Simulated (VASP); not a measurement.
# Si (P6_3/mmc) in VASP: notebook, part 2 of 2

VASP 6.6.1. The steps go on from the part before.

## Step 4: Single point, PBE

This run uses another cell than the first one, of 10.20 Å³/atom, 1.056 times its volume.

Contents of INCAR:

```
SYSTEM = Si
  PREC = Accurate
  ENCUT = 500
  EDIFF = 1E-6
  ISMEAR = -1
  SIGMA = 0.15
  LREAL = .FALSE.
  LASPH = .TRUE.
  NELM = 120
  ALGO = Normal
  ISIF = 2
  LWAVE = .FALSE.
  LCHARG = .FALSE.
  GGA = PE
  NBANDS = 11
  GGA_COMPAT = .FALSE.
```

Contents of KPOINTS:

```
regular mesh
0
G
  13 13 7
  0 0 0
```

Contents of POSCAR:

```
Si
1.0
    2.4025682672      0.0000000000      0.0000000000
   -1.2012841336      2.0806850683      0.0000000000
    0.0000000000      0.0000000000      4.0816135210
Si
2
Direct
    0.3333333333      0.6666666667      0.2500000000
    0.6666666667      0.3333333333      0.7500000000
```

Potentials or basis: VASP PAW PBE potentials, release 64 (Si).

Started as:

```
cat potpaw_PBE.64/Si/POTCAR > POTCAR
mpirun -np 1 vasp_std > vasp.out
```

OUTCAR:

```text
SYSTEM = Si
   PREC = Accurate
   ENCUT = 500
   EDIFF = 1E-6
   ISMEAR = -1
   LREAL = .FALSE.
   LASPH = .TRUE.
   NELM = 120
   ISIF = 2
   GGA = PE

 ion  position               nearest neighbor table
   1  0.333  0.667  0.250-   2 2.47   2 2.47   2 2.47   2 2.47   2 2.47   2 2.47
   2  0.667  0.333  0.750-   1 2.47   1 2.47   1 2.47   1 2.47   1 2.47   1 2.47

  LATTYP: Found a hexagonal cell.
 ALAT       =     2.4025682672
 C/A-ratio  =     1.6988543371

  Lattice vectors:

 A1 = (   2.4025682672,   0.0000000000,   0.0000000000)
 A2 = (  -1.2012841336,   2.0806850683,   0.0000000000)
 A3 = (   0.0000000000,   0.0000000000,   4.0816135210)

Analysis of symmetry for initial positions (statically):
=====================================================================
 Subroutine PRICEL returns:
 Original cell was already a primitive cell.

 Routine SETGRP: Setting up the symmetry group for a
 hexagonal supercell.

 Subroutine GETGRP returns: Found 24 space group operations
 (whereof 12 operations were pure point group operations)
 out of a pool of 24 trial point group operations.

The static configuration has the point symmetry D_3d.
 The point group associated with its full space group is D_6h.

Analysis of symmetry for dynamics (positions and initial velocities):
=====================================================================
 Subroutine PRICEL returns:
 Original cell was already a primitive cell.

 Routine SETGRP: Setting up the symmetry group for a
 hexagonal supercell.

 Subroutine GETGRP returns: Found 24 space group operations
 (whereof 12 operations were pure point group operations)
 out of a pool of 24 trial point group operations.

The dynamic configuration has the point symmetry D_3d.
 The point group associated with its full space group is D_6h.

 Subroutine INISYM returns: Found 24 space group operations
 (whereof 12 operations are pure point group operations),
 and found     1 'primitive' translations

----------------------------------------------------------------------------------------

                                     Primitive cell

  volume of cell :      20.4039

  direct lattice vectors                    reciprocal lattice vectors
     2.402568267  0.000000000  0.000000000     0.416221264  0.240305468  0.000000000
    -1.201284134  2.080685068  0.000000000     0.000000000  0.480610937  0.000000000
     0.000000000  0.000000000  4.081613521     0.000000000  0.000000000  0.245001148

  length of vectors
     2.402568267  2.402568193  4.081613521     0.480610922  0.480610937  0.245001148

  position of ions in fractional coordinates (direct lattice)
     0.333333333  0.666666667  0.250000000
     0.666666667  0.333333333  0.750000000

  ion indices of the primitive-cell ions
   primitive index   ion index
                 1           1
                 2           2

----------------------------------------------------------------------------------------

 KPOINTS: regular mesh

Automatic generation of k-mesh.
 Grid dimensions read from file:
 generate k-points for:   13   13    7

 Generating k-lattice:

  Cartesian coordinates                     Fractional coordinates (reciprocal lattice)
     0.032017020  0.018485036  0.000000000     0.076923077 -0.000000000  0.000000000
     0.000000000  0.036970072  0.000000000     0.000000000  0.076923077  0.000000000
     0.000000000  0.000000000  0.035000164     0.000000000  0.000000000  0.142857143

  Length of vectors
     0.036970071  0.036970072  0.035000164

  Shift w.r.t. Gamma in fractional coordinates (k-lattice)
     0.000000000  0.000000000  0.000000000

 Subroutine IBZKPT returns following result:
 ===========================================

 Found     84 irreducible k-points:

 Following reciprocal coordinates:
            Coordinates               Weight
  0.000000  0.000000  0.000000      1.000000
  0.076923 -0.000000  0.000000      6.000000
  0.153846 -0.000000  0.000000      6.000000
  0.230769 -0.000000  0.000000      6.000000
  0.307692 -0.000000  0.000000      6.000000
  0.384615 -0.000000  0.000000      6.000000
[... 16 lines left out ...]
  0.076923 -0.000000  0.142857     12.000000
  0.153846 -0.000000  0.142857     12.000000
 [... further k-points ...]
   k-points           NKPTS =     84   k-points in BZ     NKDIM =     84   number of bands    NBANDS=     11
   number of dos      NEDOS =    301   number of ions     NIONS =      2
   total plane-waves  NPLWV =   9720
   dimension x,y,z NGX =    18 NGY =   18 NGZ =   30
   dimension x,y,z NGXF=    36 NGYF=   36 NGZF=   60
   ions per type =               2
   NGX,Y,Z   is equivalent  to a cutoff of  12.46, 12.46, 12.22 a.u.
   NGXF,Y,Z  is equivalent  to a cutoff of  24.91, 24.91, 24.44 a.u.
 SYSTEM =  Si
   PREC   = accura    normal or accurate (medium, high low for compatibility)
   ISTART =      0    job   : 0-new  1-cont  2-samecut
   ICHARG =      2    charge: 1-file 2-atom 10-const
   ISPIN  =      1    spin polarized calculation?
   LNONCOLLINEAR =      F non collinear calculations
   LSORBIT =      F    spin-orbit coupling
   LASPH  =      T    aspherical Exc in radial PAW
   ENCUT  =  500.0 eV  36.75 Ry    6.06 a.u.   4.38  4.38  7.44*2*pi/ulx,y,z
   NELM   =    120;   NELMIN=  2; NELMDL= -5     # of ELM steps
   EDIFF  = 0.1E-05   stopping-criterion for ELM
   LREAL  =      F    real-space projection
[... 7 lines left out ...]
   TEBEG  =    0.0;   TEEND  =   0.0 temperature during run
   PSTRESS=    0.0 pullay stress
   NELECT =       8.0000    total number of electrons
   NUPDOWN=      -1.0000    fix difference up-down
   EMIN   =  10.00;   EMAX   =-10.00  energy-range for DOS
   EFERMI =   0.00;   METHOD = LEGACY
   ISMEAR =    -1;   SIGMA  =   0.15  broadening in eV -4-tet -1-fermi 0-gaus
   EFERMI_NEDOS =   21; number of points for ismear=-14 and -15
   IALGO  =     38    algorithm
   IMIX   =      4    mixing-type and parameters
     AMIX     =   0.40;   BMIX     =  1.00
     AMIX_MAG =   1.60;   BMIX_MAG =  1.00
  volume/ion in A,a.u.               =      10.20        68.85
  Fermi-wavevector in a.u.,A,eV,Ry     =   1.198212  2.264292 19.534033  1.435711
  Thomas-Fermi vector in A             =   2.334106
   LORBIT       =      0    0 simple, 1 ext, 2 COOP (PROOUT), +10 PAW based schemes
   GGA     = PE    functional components
   LHFCALC =     F    Hartree Fock is set to
   AEXX    =    0.0000 exact exchange contribution
   IVDW    =     0    specifies the selected vdW correction
   LEPSILON=     F    determine dielectric tensor
   LRPA    =     F    only Hartree local field effects (RPA)
 non-spin polarized calculation
  energy-cutoff  :      500.00
  volume of cell :       20.40
 maximum number of plane-waves:       549
 NGX is ok and might be reduce to    18
   NGX =  9   NGY =  9   NGZ = 15

 number of electron       8.0000000 magnetization

 Free energy of the ion-electron system (eV)
  ---------------------------------------------------
  ext. energy  EPLUGINS =         0.00000000
  ---------------------------------------------------
  free energy    TOTEN  =        -8.62318541 eV

  energy without entropy =       -8.57170192  energy(sigma->0) =       -8.59744366

 E-fermi :  15.3893     XC(G=0): -12.6633

 val. band max:       15.3596065714   @ k =   0.3846   0.2308   0.0000
 cond. band min:      15.4639727933   @ k =   0.1538   0.0769   0.4286
 fundamental gap:      0.1043662219
 Fermi energy:        15.3892681726

 k-point     1 :       0.0000    0.0000    0.0000
  band No.  band energies     occupation
      1      -2.6226      2.00000
      2       5.7651      2.00000
      3       5.9977      2.00000
      4      27.3905      0.00000
      5      27.3905      0.00000
      6      27.4392      0.00000
      7      27.5603      0.00000
      8      27.5603      0.00000
      9      30.1450      0.00000
     10      32.3336      0.00000
     11      33.3937      0.00000

 k-point     2 :       0.0769   -0.0000    0.0000
  band No.  band energies     occupation
      1      -2.4244      2.00000
      2       5.9497      2.00000
      3       6.1879      2.00000
      4      24.0353      0.00000
      5      25.5076      0.00000
      6      26.8493      0.00000
      7      28.6960      0.00000
      8      29.7054      0.00000
      9      30.1619      0.00000
     10      31.5285      0.00000
     11      31.9090      0.00000
[... 295 lines left out ...]
 k-point    24 :       0.1538   -0.0000    0.1429
  band No.  band energies     occupation
      1      -1.6544      2.00000
      2       4.4204      2.00000
      3       9.1412      2.00000
      4      20.3059      0.00000
      5      24.0134      0.00000
      6      24.9113      0.00000
      7      25.4467      0.00000
      8      27.7137      0.00000
      9      29.0854      0.00000
     10      30.0296      0.00000
     11      32.5888      0.00000

 [... further k-points ...]
[... 5 lines left out ...]
  --------------------------------------------------------------------------------------
  -------------------------------------------------------------------------------------
  Total        8.2706786      8.2706779      8.4165350      0.0000000      0.0000000      0.0000000
  in kB      649.4380937    649.4380404    660.8911687      0.0000000      0.0000000      0.0000000
  external PRESSURE =     653.2557676 kB  Pullay stress =       0.0000000 kB

 VOLUME and BASIS-vectors are now :
 -----------------------------------------------------------------------------
  energy-cutoff  :      500.00
  volume of cell :       20.40
      direct lattice vectors                 reciprocal lattice vectors
     2.402568267  0.000000000  0.000000000     0.416221264  0.240305468  0.000000000
    -1.201284134  2.080685068  0.000000000     0.000000000  0.480610937  0.000000000
     0.000000000  0.000000000  4.081613521     0.000000000  0.000000000  0.245001148

 POSITION                                       TOTAL-FORCE (eV/Angst)
 -----------------------------------------------------------------------------------
     -0.00000      1.38712      1.02040         0.000000      0.000000      0.000000
      1.20128      0.69356      3.06121        -0.000000     -0.000000      0.000000
 -----------------------------------------------------------------------------------
    total drift:                                0.000000     -0.000000      0.000000

  FREE ENERGIE OF THE ION-ELECTRON SYSTEM (eV)
  ---------------------------------------------------
  free  energy   TOTEN  =        -8.6231854053 eV

  energy  without entropy=       -8.5717019178  energy(sigma->0) =       -8.59744366
```

It took 21 s on 1 thread of Intel Xeon 8259CL, shared host; peak memory 0.13 GiB.

Results:

```
Free energy            : -8.6232 eV
Pressure               : 65.3 GPa
Band gap on the k mesh : zero (band 4 reaches 27.39 eV, above the bottom of band 5 at 12.24 eV)
```

Stress tensor (GPa, compression positive):
```
64.94  0.00  0.00
 0.00 64.94  0.00
 0.00  0.00 66.09
```

Levels at points of the mesh, in eV from the Fermi level:
| k point | band 1 | band 2 | band 3 | band 4 | band 5 | band 6 | band 7 | band 8 | band 9 |
| --- | --- | --- | --- | --- | --- | --- | --- | --- | --- |
| (0.00, 0.00, 0.00) | -18.01 | -9.62 | -9.39 | 12.00 | 12.00 | 12.05 | 12.17 | 12.17 | 14.76 |

## Step 5: Single point, PBE

This run uses another cell than the first one, of 10.47 Å³/atom, 1.083 times its volume.

Contents of INCAR:

```
  ALGO = Normal
  EDIFF = 1E-6
  ENCUT = 500
  GGA = PE
  GGA_COMPAT = F
  ISIF = 2
  ISMEAR = -1
  LASPH = T
  LCHARG = F
  LREAL = F
  LWAVE = F
  NBANDS = 11
  NELM = 120
  PREC = Accurate
  SIGMA = 0.15
```

Contents of KPOINTS:

```
k-points
0
Gamma
  13 13 7
```

Contents of POSCAR:

```
Si
1.0
    2.4234612138      0.0000000000      0.0000000000
   -1.2117306069      2.0987788901      0.0000000000
    0.0000000000      0.0000000000      4.1171075940
Si
2
Direct
    0.3333333333      0.6666666667      0.2500000000
    0.6666666667      0.3333333333      0.7500000000
```

Potentials or basis: VASP PAW PBE potentials, release 64 (Si).

Started as:

```
cat potpaw_PBE.64/Si/POTCAR > POTCAR
mpirun -np 1 vasp_std > vasp.out
```

OUTCAR:

```text
EDIFF = 1E-6
   ENCUT = 500
   GGA = PE
   ISIF = 2
   ISMEAR = -1
   LASPH = T
   LREAL = F
   NELM = 120
   PREC = Accurate

 ion  position               nearest neighbor table
   1  0.333  0.667  0.250-   2 2.49   2 2.49   2 2.49   2 2.49   2 2.49   2 2.49
   2  0.667  0.333  0.750-   1 2.49   1 2.49   1 2.49   1 2.49   1 2.49   1 2.49

  LATTYP: Found a hexagonal cell.
 ALAT       =     2.4234612138
 C/A-ratio  =     1.6988543372

  Lattice vectors:

[... 515 lines left out ...]
      5      23.4123      0.00000
      6      24.3770      0.00000
      7      24.8828      0.00000
      8      27.0134      0.00000
      9      28.4215      0.00000
     10      29.3252      0.00000
     11      31.8362      0.00000

 [... further k-points ...]
[... 5 lines left out ...]
  --------------------------------------------------------------------------------------
  -------------------------------------------------------------------------------------
  Total        7.3838418      7.3838412      7.5172993      0.0000000      0.0000000     -0.0000000
  in kB      564.9343565    564.9343101    575.1451290      0.0000000      0.0000000     -0.0000000
  external PRESSURE =     568.3379319 kB  Pullay stress =       0.0000000 kB

 VOLUME and BASIS-vectors are now :
 -----------------------------------------------------------------------------
  energy-cutoff  :      500.00
  volume of cell :       20.94
      direct lattice vectors                 reciprocal lattice vectors
     2.423461214  0.000000000  0.000000000     0.412632971  0.238233766  0.000000000
    -1.211730607  2.098778890  0.000000000     0.000000000  0.476467533  0.000000000
     0.000000000  0.000000000  4.117107594     0.000000000  0.000000000  0.242888964

 POSITION                                       TOTAL-FORCE (eV/Angst)
 -----------------------------------------------------------------------------------
     -0.00000      1.39919      1.02928        -0.000000     -0.000000      0.000000
      1.21173      0.69959      3.08783         0.000000      0.000000      0.000000
 -----------------------------------------------------------------------------------
    total drift:                               -0.000000      0.000000     -0.000000

  FREE ENERGIE OF THE ION-ELECTRON SYSTEM (eV)
  ---------------------------------------------------
  free  energy   TOTEN  =        -8.8276671765 eV

  energy  without entropy=       -8.7760351352  energy(sigma->0) =       -8.80185116
```

stdout:

```text
POSCAR found type information on POSCAR Si
 POSCAR found :  1 types and       2 ions
 scaLAPACK will be used
 LDA part: xc-table for (Slater+PW92), standard interpolation
 POSCAR, INCAR and KPOINTS ok, starting setup
 FFT: planning ... GRIDC
 FFT: planning ... GRID_SOFT
 FFT: planning ... GRID
 WAVECAR not read
 entering main loop
```

Wall time 21 s (1 thread of Intel Xeon 8259CL, shared host); peak memory 0.13 GiB.

What came out:

```
Free energy            : -8.8277 eV
Pressure               : 56.8 GPa
Band gap on the k mesh : zero (band 4 reaches 26.71 eV, above the bottom of band 5 at 11.81 eV)
```

## Step 6: Single point, PBE

This run uses another cell than the first one, of 11.01 Å³/atom, 1.139 times its volume.

Contents of INCAR:

```
SYSTEM = Si
ALGO = Normal
EDIFF = 1E-6
ENCUT = 500
GGA = PE
GGA_COMPAT = .False.
ISIF = 2
ISMEAR = -1
LASPH = .True.
LCHARG = .False.
LREAL = .False.
LWAVE = .False.
NBANDS = 11
NELM = 120
PREC = Accurate
SIGMA = 0.15
```

Contents of KPOINTS:

```
k-points
0
Gamma
  13 13 7
  0 0 0
```

Contents of POSCAR:

```
Si
1.0
    2.4641992631      0.0000000000      0.0000000000
   -1.2320996316      2.1340590743      0.0000000000
    0.0000000000      0.0000000000      4.1863156058
Si
2
Direct
    0.3333333333      0.6666666667      0.2500000000
    0.6666666667      0.3333333333      0.7500000000
```

Potentials or basis: VASP PAW PBE potentials, release 64 (Si).

Started as:

```
cat potpaw_PBE.64/Si/POTCAR > POTCAR
mpirun -np 1 vasp_std > vasp.out
```

It took 21 s on 1 thread of Intel Xeon 8259CL, shared host; peak memory 0.13 GiB.

The run converged. Its results:

* Free energy: -9.1590 eV
* Pressure: 42.5 GPa
* Band gap on the k mesh: zero (band 4 reaches 25.41 eV, above the bottom of band 5 at 11.02 eV)

Stress tensor (GPa, compression positive):
```
42.34  0.00  0.00
 0.00 42.34  0.00
 0.00  0.00 42.95
```

Levels at points of the mesh, in eV from the Fermi level:
```tsv
k point	band 1	band 2	band 3	band 4	band 5	band 6	band 7	band 8
(0.00, 0.00, 0.00)	-17.20	-9.12	-9.06	11.25	11.25	11.74	11.74	11.75
```

## Step 7: The runs side by side

| cell | gap on the mesh (eV) | pressure (GPa) |
| --- | --- | --- |
| a = 2.360, b = 2.360, c = 4.009 Å, angles 90.0, 90.0, 120.0°, 2 atoms | none | 85.7 |
| a = 2.381, b = 2.381, c = 4.045 Å, angles 90.0, 90.0, 120.0°, 2 atoms | none | 74.9 |
| a = 2.403, b = 2.403, c = 4.082 Å, angles 90.0, 90.0, 120.0°, 2 atoms | none | 65.3 |
| a = 2.423, b = 2.423, c = 4.117 Å, angles 90.0, 90.0, 120.0°, 2 atoms | none | 56.8 |
| a = 2.464, b = 2.464, c = 4.186 Å, angles 90.0, 90.0, 120.0°, 2 atoms | none | 42.5 |

Alike in all rows: task single point; level PBE; potentials or basis VASP PAW PBE potentials, release 64 (Si); no spin polarisation; k mesh 13 × 13 × 7; cutoff (eV) 500; smearing fermi-dirac 0.15 eV.

Total energies depend on the potentials used, so only differences within one code and one set of settings carry meaning.
